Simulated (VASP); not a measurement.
# Na3Ga (Fm-3m) in VASP: single point with PBEsol

Aim: the single point of Na3Ga with PBEsol.

Program: VASP 6.6.1. These are calculated values, not measurements. Logs are shortened: lines on timing, memory, paths and dates and some standing lists are left out, and cuts for length are marked.

## (1) The cell of the first run

Symmetry: Fm-3m, No. 225, cubic system. The conventional cell has a = 7.651 Å, b = 7.651 Å, c = 7.651 Å, α = 90.00°, β = 90.00°, γ = 90.00°. Within 4.4 Å of Na (site symmetry -43m) lie 10 Na at 3.31 to 3.83 Å and 4 Ga at 3.31 Å. Within 4.4 Å of Na (site symmetry m-3m) lie 8 Na at 3.31 Å and 6 Ga at 3.83 Å. Within 4.4 Å of Ga (site symmetry m-3m) lie 14 Na at 3.31 to 3.83 Å.

## (2) Single point, PBEsol

The input, INCAR:

```
SYSTEM = Na3Ga
  PREC = Accurate
  ENCUT = 520
  EDIFF = 1E-6
  ISMEAR = 0
  SIGMA = 0.15
  LREAL = .FALSE.
  LASPH = .TRUE.
  NELM = 80
  ALGO = Normal
  ISIF = 2
  LWAVE = .FALSE.
  LCHARG = .FALSE.
  GGA = PS
  NBANDS = 25
```

The input, KPOINTS:

```
Automatic mesh
0
G
  5 5 5
  0 0 0
```

The input, POSCAR:

```
Na3Ga
1.0
    0.0000000000      3.8256210000      3.8256210000
    3.8256210000      0.0000000000      3.8256210000
    3.8256210000      3.8256210000      0.0000000000
Na Ga
3 1
Direct
    0.2500000000      0.2500000000      0.2500000000
    0.7500000000      0.7500000000      0.7500000000
    0.5000000000      0.5000000000      0.5000000000
    0.0000000000      0.0000000000      0.0000000000
```

Potentials or basis: VASP PAW PBE potentials, release 64 (Na_pv, Ga_d).

Command:

```console
> cat potpaw_PBE.64/Na_pv/POTCAR potpaw_PBE.64/Ga_d/POTCAR > POTCAR
> mpirun -np 1 vasp_std > vasp.out
```

OUTCAR:

```text
SYSTEM = Na3Ga
   PREC = Accurate
   ENCUT = 520
   EDIFF = 1E-6
   ISMEAR = 0
   LREAL = .FALSE.
   LASPH = .TRUE.
   NELM = 80
   ISIF = 2
   GGA = PS

 ion  position               nearest neighbor table
   1  0.250  0.250  0.250-
   2  0.750  0.750  0.750-
   3  0.500  0.500  0.500-
   4  0.000  0.000  0.000-

  LATTYP: Found a face centered cubic cell.
 ALAT       =     7.6512420000

  Lattice vectors:

 A1 = (   0.0000000000,   3.8256210000,   3.8256210000)
 A2 = (   3.8256210000,   0.0000000000,   3.8256210000)
 A3 = (   3.8256210000,   3.8256210000,   0.0000000000)

Analysis of symmetry for initial positions (statically):
=====================================================================
 Subroutine PRICEL returns:
 Original cell was already a primitive cell.

 Routine SETGRP: Setting up the symmetry group for a
 face centered cubic supercell.

 Subroutine GETGRP returns: Found 48 space group operations
 (whereof 48 operations were pure point group operations)
 out of a pool of 48 trial point group operations.

The static configuration has the point symmetry O_h .

Analysis of symmetry for dynamics (positions and initial velocities):
=====================================================================
 Subroutine PRICEL returns:
 Original cell was already a primitive cell.

 Routine SETGRP: Setting up the symmetry group for a
 face centered cubic supercell.

 Subroutine GETGRP returns: Found 48 space group operations
 (whereof 48 operations were pure point group operations)
 out of a pool of 48 trial point group operations.

The dynamic configuration has the point symmetry O_h .

 Subroutine INISYM returns: Found 48 space group operations
 (whereof 48 operations are pure point group operations),
 and found     1 'primitive' translations

----------------------------------------------------------------------------------------

                                     Primitive cell

  volume of cell :     111.9788

  direct lattice vectors                    reciprocal lattice vectors
     0.000000000  3.825621000  3.825621000    -0.130697735  0.130697735  0.130697735
     3.825621000  0.000000000  3.825621000     0.130697735 -0.130697735  0.130697735
     3.825621000  3.825621000  0.000000000     0.130697735  0.130697735 -0.130697735

  length of vectors
     5.410245103  5.410245103  5.410245103     0.226375118  0.226375118  0.226375118

  position of ions in fractional coordinates (direct lattice)
     0.250000000  0.250000000  0.250000000
     0.750000000  0.750000000  0.750000000
     0.500000000  0.500000000  0.500000000
     0.000000000  0.000000000  0.000000000

  ion indices of the primitive-cell ions
   primitive index   ion index
                 1           1
                 2           2
                 3           3
                 4           4

----------------------------------------------------------------------------------------

 KPOINTS: Automatic mesh

Automatic generation of k-mesh.
 Grid dimensions read from file:
 generate k-points for:    5    5    5

 Generating k-lattice:

  Cartesian coordinates                     Fractional coordinates (reciprocal lattice)
    -0.026139547  0.026139547  0.026139547     0.200000000  0.000000000  0.000000000
     0.026139547 -0.026139547  0.026139547     0.000000000  0.200000000  0.000000000
     0.026139547  0.026139547 -0.026139547     0.000000000  0.000000000  0.200000000

  Length of vectors
     0.045275024  0.045275024  0.045275024

  Shift w.r.t. Gamma in fractional coordinates (k-lattice)
     0.000000000  0.000000000  0.000000000

 Subroutine IBZKPT returns following result:
 ===========================================

 Found     10 irreducible k-points:

 Following reciprocal coordinates:
            Coordinates               Weight
  0.000000  0.000000  0.000000      1.000000
  0.200000  0.000000  0.000000      8.000000
  0.400000  0.000000  0.000000      8.000000
  0.200000  0.200000  0.000000      6.000000
  0.400000  0.200000  0.000000     24.000000
 -0.400000  0.200000  0.000000     24.000000
 -0.200000  0.200000  0.000000     12.000000
  0.400000  0.400000  0.000000      6.000000
 -0.400000  0.400000  0.000000     12.000000
 -0.400000  0.400000  0.200000     24.000000
   k-points           NKPTS =     10   k-points in BZ     NKDIM =     10   number of bands    NBANDS=     25
   number of dos      NEDOS =    301   number of ions     NIONS =      4
   total plane-waves  NPLWV =  64000
   dimension x,y,z NGX =    40 NGY =   40 NGZ =   40
   dimension x,y,z NGXF=    80 NGYF=   80 NGZF=   80
   ions per type =               3   1
   NGX,Y,Z   is equivalent  to a cutoff of  12.29, 12.29, 12.29 a.u.
   NGXF,Y,Z  is equivalent  to a cutoff of  24.58, 24.58, 24.58 a.u.
 SYSTEM =  Na3Ga
   PREC   = accura    normal or accurate (medium, high low for compatibility)
   ISTART =      0    job   : 0-new  1-cont  2-samecut
   ICHARG =      2    charge: 1-file 2-atom 10-const
   ISPIN  =      1    spin polarized calculation?
   LNONCOLLINEAR =      F non collinear calculations
   LSORBIT =      F    spin-orbit coupling
   LASPH  =      T    aspherical Exc in radial PAW
   ENCUT  =  520.0 eV  38.22 Ry    6.18 a.u.  10.06 10.06 10.06*2*pi/ulx,y,z
   NELM   =     80;   NELMIN=  2; NELMDL= -5     # of ELM steps
   EDIFF  = 0.1E-05   stopping-criterion for ELM
   LREAL  =      F    real-space projection
   EDIFFG = 0.1E-04   stopping-criterion for IOM
   NSW    =      0    number of steps for IOM
   IBRION =     -1    ionic relax: 0-MD 1-quasi-New 2-CG
   NFREE  =      0    steps in history (QN), initial steepest desc. (CG)
   ISIF   =      2    stress and relaxation
   ISYM   =      2    0-nonsym 1-usesym 2-fastsym
   POTIM  = 0.5000    time-step for ionic-motion
   TEBEG  =    0.0;   TEEND  =   0.0 temperature during run
   PSTRESS=    0.0 pullay stress
   NELECT =      34.0000    total number of electrons
   NUPDOWN=      -1.0000    fix difference up-down
   EMIN   =  10.00;   EMAX   =-10.00  energy-range for DOS
   EFERMI =   0.00;   METHOD = LEGACY
   ISMEAR =     0;   SIGMA  =   0.15  broadening in eV -4-tet -1-fermi 0-gaus
   EFERMI_NEDOS =   21; number of points for ismear=-14 and -15
   IALGO  =     38    algorithm
   IMIX   =      4    mixing-type and parameters
     AMIX     =   0.40;   BMIX     =  1.00
     AMIX_MAG =   1.60;   BMIX_MAG =  1.00
  volume/ion in A,a.u.               =      27.99       188.92
  Fermi-wavevector in a.u.,A,eV,Ry     =   1.100329  2.079320 16.472897  1.210724
  Thomas-Fermi vector in A             =   2.236738
   LORBIT       =      0    0 simple, 1 ext, 2 COOP (PROOUT), +10 PAW based schemes
   GGA     = PS    functional components
   LHFCALC =     F    Hartree Fock is set to
   AEXX    =    0.0000 exact exchange contribution
   IVDW    =     0    specifies the selected vdW correction
   LEPSILON=     F    determine dielectric tensor
   LRPA    =     F    only Hartree local field effects (RPA)
 non-spin polarized calculation
 Gauss-broadening in eV      SIGMA  =   0.15
  energy-cutoff  :      520.00
  volume of cell :      111.98
 maximum number of plane-waves:      3025
   NGX = 21   NGY = 21   NGZ = 21

 number of electron      33.9999973 magnetization

 Free energy of the ion-electron system (eV)
  ---------------------------------------------------
  ext. energy  EPLUGINS =         0.00000000
  ---------------------------------------------------
  free energy    TOTEN  =        -7.35367196 eV

  energy without entropy =       -7.32277869  energy(sigma->0) =       -7.33822533

 E-fermi :   1.2181     XC(G=0):  -7.7700

 val. band max:        1.1656884990   @ k =   0.4000   0.4000   0.0000
 cond. band min:       1.2383118323   @ k =  -0.4000   0.4000   0.0000
 fundamental gap:      0.0726233333
 Fermi energy:         1.2180963828

 k-point     1 :       0.0000    0.0000    0.0000
  band No.  band energies     occupation
      1     -23.3989      2.00000
      2     -23.3989      2.00000
      3     -23.3989      2.00000
      4     -22.9641      2.00000
      5     -22.9641      2.00000
      6     -22.9641      2.00000
[... 17 lines left out ...]
     24       6.6161      0.00000
     25       6.7561      0.00000

 k-point     2 :       0.2000    0.0000    0.0000
  band No.  band energies     occupation
      1     -23.3992      2.00000
      2     -23.3992      2.00000
      3     -23.3991      2.00000
      4     -22.9627      2.00000
      5     -22.9627      2.00000
      6     -22.9623      2.00000
[... 17 lines left out ...]
     24       5.7765      0.00000
     25       6.3205      0.00000

 k-point     3 :       0.4000    0.0000    0.0000
  band No.  band energies     occupation
      1     -23.3995      2.00000
      2     -23.3995      2.00000
      3     -23.3993      2.00000
      4     -22.9592      2.00000
      5     -22.9592      2.00000
      6     -22.9592      2.00000
[... 17 lines left out ...]
     24       7.2198      0.00000
     25       7.3785      0.00000

 k-point     4 :       0.2000    0.2000    0.0000
  band No.  band energies     occupation
      1     -23.3994      2.00000
      2     -23.3994      2.00000
      3     -23.3987      2.00000
      4     -22.9639      2.00000
      5     -22.9639      2.00000
      6     -22.9586      2.00000
[... 17 lines left out ...]
     24       7.0190      0.00000
     25       7.4166      0.00000

 k-point     5 :       0.4000    0.2000    0.0000
  band No.  band energies     occupation
      1     -23.3998      2.00000
      2     -23.3998      2.00000
      3     -23.3988      2.00000
      4     -22.9628      2.00000
      5     -22.9624      2.00000
      6     -22.9613      2.00000
[... 17 lines left out ...]
     24       7.9182      0.00000
     25       7.9225      0.00000

 k-point     6 :      -0.4000    0.2000    0.0000
  band No.  band energies     occupation
      1     -23.3998      2.00000
      2     -23.3996      2.00000
      3     -23.3993      2.00000
      4     -22.9641      2.00000
      5     -22.9605      2.00000
      6     -22.9589      2.00000
[... 17 lines left out ...]
     24       7.0334      0.00000
     25       7.6287      0.00000

 k-point     7 :      -0.2000    0.2000    0.0000
  band No.  band energies     occupation
      1     -23.3995      2.00000
      2     -23.3994      2.00000
      3     -23.3992      2.00000
      4     -22.9643      2.00000
      5     -22.9591      2.00000
      6     -22.9583      2.00000
[... 17 lines left out ...]
     24       7.5267      0.00000
     25       7.7836      0.00000

 k-point     8 :       0.4000    0.4000    0.0000
  band No.  band energies     occupation
      1     -23.4002      2.00000
      2     -23.4002      2.00000
      3     -23.3983      2.00000
      4     -22.9664      2.00000
      5     -22.9635      2.00000
      6     -22.9635      2.00000
[... 17 lines left out ...]
     24       8.2274      0.00000
     25       9.7224      0.00000

 k-point     9 :      -0.4000    0.4000    0.0000
  band No.  band energies     occupation
      1     -23.4002      2.00000
      2     -23.4002      2.00000
      3     -23.3986      2.00000
      4     -22.9674      2.00000
      5     -22.9627      2.00000
      6     -22.9621      2.00000
[... 17 lines left out ...]
     24       7.7534      0.00000
     25       9.3660      0.00000

 k-point    10 :      -0.4000    0.4000    0.2000
  band No.  band energies     occupation
      1     -23.4002      2.00000
      2     -23.3996      2.00000
      3     -23.3990      2.00000
      4     -22.9658      2.00000
      5     -22.9640      2.00000
      6     -22.9587      2.00000
[... 17 lines left out ...]
     24       7.3492      0.00000
     25       9.2025      0.00000

------------------------ aborting loop because EDIFF is reached ----------------------------------------

  FORCE on cell =-STRESS in cart. coord.  units (eV):
  Direction    XX          YY          ZZ          XY          YZ          ZX
  --------------------------------------------------------------------------------------
  -------------------------------------------------------------------------------------
  Total       -0.4231619     -0.4231619     -0.4231619      0.0000000     -0.0000000     -0.0000000
  in kB       -6.0545426     -6.0545426     -6.0545426      0.0000000     -0.0000000     -0.0000000
  external PRESSURE =      -6.0545426 kB  Pullay stress =       0.0000000 kB

 VOLUME and BASIS-vectors are now :
 -----------------------------------------------------------------------------
  energy-cutoff  :      520.00
  volume of cell :      111.98
      direct lattice vectors                 reciprocal lattice vectors
     0.000000000  3.825621000  3.825621000    -0.130697735  0.130697735  0.130697735
     3.825621000  0.000000000  3.825621000     0.130697735 -0.130697735  0.130697735
     3.825621000  3.825621000  0.000000000     0.130697735  0.130697735 -0.130697735

 POSITION                                       TOTAL-FORCE (eV/Angst)
 -----------------------------------------------------------------------------------
      1.91281      1.91281      1.91281        -0.000000     -0.000000     -0.000000
      5.73843      5.73843      5.73843         0.000000      0.000000      0.000000
      3.82562      3.82562      3.82562         0.000000      0.000000      0.000000
      0.00000      0.00000      0.00000        -0.000000      0.000000      0.000000
 -----------------------------------------------------------------------------------
    total drift:                               -0.000000      0.000000      0.000000

  FREE ENERGIE OF THE ION-ELECTRON SYSTEM (eV)
  ---------------------------------------------------
  free  energy   TOTEN  =        -7.3536719552 eV

  energy  without entropy=       -7.3227786948  energy(sigma->0) =       -7.33822533
```

Wall time 14 s (1 thread of AMD EPYC 9R45 (Zen 5), shared host); peak memory 0.21 GiB.

Results:

* Free energy: -7.3537 eV
* Pressure: -0.6 GPa
* Band gap on the k mesh: zero (bands 17 and 18 overlap by 1.50 eV)

Levels at points of the mesh, in eV from the Fermi level:
```tsv
k point	band 14	band 15	band 16	band 17	band 18	band 19	band 20	band 21
(0.00, 0.00, 0.00)	-14.62	-6.12	0.67	1.13	1.13	1.13	3.60	3.60
```

Caveat: the PAW data sets were made with another functional, which shifts forces and pressure a little.
